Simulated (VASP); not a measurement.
# Local probes of CsSnBr3, part 3 of 3

Wanted: the field gradients at the nuclei of CsSnBr3. The cell has space group Pm-3m, a computed entry that need not be the common form of this compound. The start is a computed cell from the Materials Project.

VASP 6.6.1, plane waves and PAW; the level of theory is named at each step.

So far. Step 5 (Local probes at PBE): The largest gradient is 240.2 V/Å², at Br3. Step 5 (Local probes at PBE): The run ends at a pressure of 0.47 GPa.

### 6. Local probes at PBEsol

This step: PBEsol; plane waves and PAW (Cs_sv, Sn_d, Br) (VASP 6.6.1).

Field gradients probe the charge near the nuclei, so LASPH is on and the cutoff is at least 1.4 times the default of the data sets; this run is at PBEsol.

Contents of INCAR:

```
SYSTEM = CsSnBr3
PREC = Accurate
ENCUT = 400
EDIFF = 1E-07
NELM = 100
ISMEAR = -1
SIGMA = 0.05
LREAL = .FALSE.
ALGO = Normal
GGA = PS
NBANDS = 28
LORBIT = 11
LWAVE = .FALSE.
LCHARG = .FALSE.
KPAR = 2
LEFG = .TRUE.
ICORELEVEL = 1
LASPH = .TRUE.
```

Contents of POSCAR:

```
CsSnBr3
1.0
    5.8390056100      0.0000000000      0.0000000000
    0.0000000000      5.8390056100      0.0000000000
    0.0000000000      0.0000000000      5.8390056100
Cs Sn Br
1 1 3
Direct
    0.0000000000      0.0000000000      0.0000000000
    0.5000000000      0.5000000000      0.5000000000
    0.5000000000      0.0000000000      0.5000000000
    0.5000000000      0.5000000000      0.0000000000
    0.0000000000      0.5000000000      0.5000000000
```

Contents of KPOINTS:

```
Automatic mesh
0
Gamma
5 5 5
0 0 0
```

PAW data sets: Cs_sv, Sn_d and Br (PBE family, release 64).

The run is started by

```console
$ mpirun -np 2 vasp_std
```

Log:

```text
[banner, memory and clock lines left out]
running    2 mpi-ranks, on    1 nodes
 distrk:  each k-point on    1 cores,    2 groups
 distr:  one band on    1 cores,    1 groups

 POSCAR found type information on POSCAR CsSnBr
 POSCAR found :  3 types and       5 ions
 [... a notice as in an earlier step ...]

 LDA part: xc-table for (Slater+PW92), standard interpolation
 POSCAR, INCAR and KPOINTS ok, starting setup
 FFT: planning ... GRIDC
 FFT: planning ... GRID_SOFT
 FFT: planning ... GRID
 WAVECAR not read
 entering main loop
       N       E                     dE             d eps       ncg     rms          rms(c)
DAV:   1     0.355403124915E+03    0.35540E+03   -0.16762E+04   560   0.127E+03
DAV:   2     0.298820532655E+02   -0.32552E+03   -0.31340E+03   676   0.302E+02
DAV:   3    -0.154201443977E+02   -0.45302E+02   -0.44872E+02   640   0.123E+02
DAV:   4    -0.172052672777E+02   -0.17851E+01   -0.17761E+01   688   0.300E+01
DAV:   5    -0.172498708627E+02   -0.44604E-01   -0.44563E-01   720   0.435E+00    0.534E+00
DAV:   6    -0.168431919607E+02    0.40668E+00   -0.74491E-01   752   0.491E+00    0.300E+00
DAV:   7    -0.168109195817E+02    0.32272E-01   -0.31382E-01   748   0.259E+00    0.976E-01
DAV:   8    -0.168154262950E+02   -0.45067E-02   -0.38500E-02   676   0.181E+00    0.159E-01
DAV:   9    -0.168157512591E+02   -0.32496E-03   -0.36404E-03   816   0.425E-01    0.753E-02
DAV:  10    -0.168160518295E+02   -0.30057E-03   -0.56102E-04   692   0.116E-01    0.414E-02
DAV:  11    -0.168160899312E+02   -0.38102E-04   -0.15271E-04   676   0.841E-02    0.113E-02
DAV:  12    -0.168160934503E+02   -0.35191E-05   -0.19247E-05   736   0.257E-02    0.943E-03
DAV:  13    -0.168160935897E+02   -0.13946E-06   -0.81911E-07   728   0.528E-03    0.428E-03
DAV:  14    -0.168160935153E+02    0.74389E-07   -0.99924E-07   772   0.828E-03
ion   1
     0.0000000    -0.0000000    -0.0000000     0.0000000     0.0000000    -0.0000000
     0.0000593    -0.0000000    -0.0000000     0.0000000     0.0000000    -0.0000000
     0.0000817    -0.0000000    -0.0000000     0.0000000     0.0000000    -0.0000000
     0.0001125    -0.0000000    -0.0000000     0.0000000     0.0000000    -0.0000000
     0.0001549    -0.0000000    -0.0000000     0.0000000     0.0000000    -0.0000000

     0.0000000    -0.0000000    -0.0000000     0.0000000     0.0000000    -0.0000000
     0.0000593    -0.0000000    -0.0000000     0.0000000     0.0000000    -0.0000000
     0.0000817    -0.0000000    -0.0000000     0.0000000     0.0000000    -0.0000000
     0.0001125    -0.0000000    -0.0000000     0.0000000     0.0000000    -0.0000000
     0.0001549    -0.0000000    -0.0000000     0.0000000     0.0000000    -0.0000000

ion   2
     0.0000000     0.0000000    -0.0000000     0.0000000     0.0000000     0.0000000
     0.0000571     0.0000000    -0.0000000     0.0000000     0.0000000     0.0000000
     0.0000787     0.0000000    -0.0000000     0.0000000     0.0000000     0.0000000
     0.0001083     0.0000000    -0.0000000     0.0000000     0.0000000     0.0000000
     0.0001492     0.0000000    -0.0000000     0.0000000     0.0000000     0.0000000

     0.0000000    -0.0000000     0.0000000     0.0000000     0.0000000    -0.0000000
     0.0000571    -0.0000000     0.0000000     0.0000000     0.0000000    -0.0000000
     0.0000787    -0.0000000     0.0000000     0.0000000     0.0000000    -0.0000000
     0.0001083    -0.0000000     0.0000000     0.0000000     0.0000000    -0.0000000
     0.0001492    -0.0000000     0.0000000     0.0000000     0.0000000    -0.0000000

ion   3
     0.0000000     0.0000000    -0.0000000     1.7350463     0.0000000     3.0051884
     0.0000501     0.0000000    -0.0000000     1.7350463     0.0000000     3.0051884
     0.0000689     0.0000000    -0.0000000     1.7350463     0.0000000     3.0051883
     0.0000949     0.0000000    -0.0000000     1.7350463     0.0000000     3.0051883
     0.0001307     0.0000000    -0.0000000     1.7350462     0.0000000     3.0051882

     0.0000000     0.0000000    -0.0000000    96.5833582     0.0000000   167.2872836
     0.0000501     0.0000000    -0.0000000    96.5787578     0.0000000   167.2793154
     0.0000689     0.0000000    -0.0000000    96.5761891     0.0000000   167.2748663
     0.0000949     0.0000000    -0.0000000    96.5720315     0.0000000   167.2676652
     0.0001307     0.0000000    -0.0000000    96.5653351     0.0000000   167.2560667

ion   4
     0.0000000    -0.0000000    -0.0000000    -3.4700926     0.0000000     0.0000000
     0.0000501    -0.0000000    -0.0000000    -3.4700926     0.0000000     0.0000000
     0.0000689    -0.0000000    -0.0000000    -3.4700926     0.0000000     0.0000000
     0.0000949    -0.0000000    -0.0000000    -3.4700926     0.0000000     0.0000000
     0.0001307    -0.0000000    -0.0000000    -3.4700925     0.0000000     0.0000000

     0.0000000    -0.0000000     0.0000000  -193.1667165     0.0000000     0.0000000
     0.0000501    -0.0000000     0.0000000  -193.1575155     0.0000000     0.0000000
     0.0000689    -0.0000000     0.0000000  -193.1523782     0.0000000     0.0000000
     0.0000949    -0.0000000     0.0000000  -193.1440631     0.0000000     0.0000000
     0.0001307    -0.0000000     0.0000000  -193.1306702     0.0000000     0.0000000

ion   5
     0.0000000    -0.0000000    -0.0000000     1.7350463     0.0000000    -3.0051884
     0.0000501    -0.0000000    -0.0000000     1.7350463     0.0000000    -3.0051884
     0.0000689    -0.0000000    -0.0000000     1.7350463     0.0000000    -3.0051883
     0.0000949    -0.0000000    -0.0000000     1.7350463     0.0000000    -3.0051883
     0.0001307    -0.0000000    -0.0000000     1.7350462     0.0000000    -3.0051882

     0.0000000     0.0000000    -0.0000000    96.5833582    -0.0000000  -167.2872836
     0.0000501     0.0000000    -0.0000000    96.5787578    -0.0000000  -167.2793154
     0.0000689     0.0000000    -0.0000000    96.5761891    -0.0000000  -167.2748663
     0.0000949     0.0000000    -0.0000000    96.5720315    -0.0000000  -167.2676652
     0.0001307     0.0000000    -0.0000000    96.5653351    -0.0000000  -167.2560667

   1 F= -.16816094E+02 E0= -.16816094E+02  d E =-.396260E-08
```

Wall time 39 s (2 MPI ranks of AMD EPYC 7R43, shared host); peak memory 0.44 GiB.

OUTCAR, selected parts (step 6):

```text
   NELECT =      44.0000    total number of electrons

 the core state eigenenergies are
   1-  1s -35783.6357  2s  -5607.0360  2p  -5028.4296  3s  -1160.4495  3p   -974.3504
       3d   -701.4503  4s   -213.5889  4p   -154.1113  4d    -67.5898
   2-  1s -29001.6046  2s  -4373.0535  2p  -3924.6816  3s   -839.2395  3p   -692.7879
       3d   -467.5035  4s   -128.0915  4p    -83.8653
   3-  1s -13308.5916  2s  -1725.1448  2p  -1520.5342  3s   -230.4412  3p   -165.8599
       3d    -59.1217
   4-  1s -13308.5916  2s  -1725.1448  2p  -1520.5342  3s   -230.4412  3p   -165.8599
       3d    -59.1217
   5-  1s -13308.5916  2s  -1725.1448  2p  -1520.5342  3s   -230.4412  3p   -165.8599
       3d    -59.1217

 E-fermi :   2.0134

 k-point     1 :       0.0000    0.0000    0.0000
  band No.  band energies     occupation
    ...
     18      -0.9455      2.00000
     19      -0.9455      2.00000
     20      -0.8145      2.00000
     21      -0.8145      2.00000
     22      -0.8145      2.00000
     23       4.1743      0.00000
     24       5.2665      0.00000
     25       5.2665      0.00000
     26       5.9022      0.00000
     27       5.9022      0.00000
    ...

  Total       -1.1418428     -1.1418428     -1.1418428      0.0000000      0.0000000     -0.0000000
  in kB       -9.1896769     -9.1896769     -9.1896769      0.0000000      0.0000000     -0.0000000
  external PRESSURE =      -9.1896769 kB  Pullay stress =       0.0000000 kB

  FREE ENERGIE OF THE ION-ELECTRON SYSTEM (eV)
  ---------------------------------------------------
  free  energy   TOTEN  =       -16.8160935153 eV

  energy  without entropy=      -16.8160935114  energy(sigma->0) =      -16.81609351

 Electric field gradients after diagonalization (V/A^2)
 (convention: |V_zz| > |V_xx| > |V_yy|)
----------------------------------------------------------------------
 ion       V_xx      V_yy      V_zz     asymmetry (V_yy - V_xx)/ V_zz
----------------------------------------------------------------------
   1       0.000     0.000    -0.000       0.218
   2       0.000     0.000     0.000      -0.085
   3    -122.053  -122.053   244.107       0.000
   4    -122.053  -122.053   244.107       0.000
   5    -122.053  -122.053   244.107       0.000
----------------------------------------------------------------------

[... 9 parts as in an earlier step ...]

[... 8 further parts left out ...]
```

This step gave:

* free energy (TOTEN): -16.82 eV
* Fermi energy: 2.013 eV
* pressure: -0.9190 GPa

Ordered as |Vzz| ≥ |Vxx| ≥ |Vyy|, the program's way. Electric field gradients, by row:

```csv
atom,Vxx (V/Å²),Vyy (V/Å²),Vzz (V/Å²),asymmetry
Cs1,0,0,0,-
Sn2,0,0,0,-
Br3,-122.1,-122.1,244.1,0
Br4,-122.1,-122.1,244.1,0
Br5,-122.1,-122.1,244.1,0
```

The largest gradient is 244.1 V/Å², at Br3.

The run ends at a pressure of -0.92 GPa.

### 7. Summary

This step: electric field gradients, LDA, PBE, PBEsol; plane waves and PAW (VASP 6.6.1).

This step runs nothing: it gathers the runs above.

Cost is wall time times ranks on a shared host. EFG, by row:

| functional | Vzz Cs1 (V/Å²) | Vzz Sn2 (V/Å²) | Vzz Br3 (V/Å²) | cost (core minutes) |
| --- | --- | --- | --- | --- |
| LDA | 0 | 0 | 238.6 | 1 |
| PBE | 0 | 0 | 240.2 | 1.37 |
| PBEsol | 0 | 0 | 244.1 | 1.3 |

### 8. What came out

| Quantity | Value |
| --- | --- |
| LDA | largest \|Vzz\| 239 V/Å² |
| PBE | largest \|Vzz\| 240 V/Å² |
| PBEsol | largest \|Vzz\| 244 V/Å² |

The largest field gradient is that at Br3, Vzz = 239 V/Å² at LDA, with an asymmetry of 0.00. On that site the functionals span 239 to 244 V/Å², at costs of 1 to 1.4 core minutes. For isotopes with a quadrupole moment, the coupling follows from Vzz times that moment. Not tabulated here, as repeats of values shown or as unfit to read for their mesh, reference level or band range: gaps (changed settings, local probes, relaxation); core levels (changed settings, local probes).

[Lines on the potential files, build, host, timing and source positions are cut from VASP's logs without a mark.]

[Logs are printed without paths, hosts, clocks, repeated set-up lines and the standing remarks that a program may print on its own settings, such as how far it seeks lower states.]

[Hosts, paths, dates, database ids (printed as entryN), source tags and the programs' standing remarks are cut or masked in the printed files.]
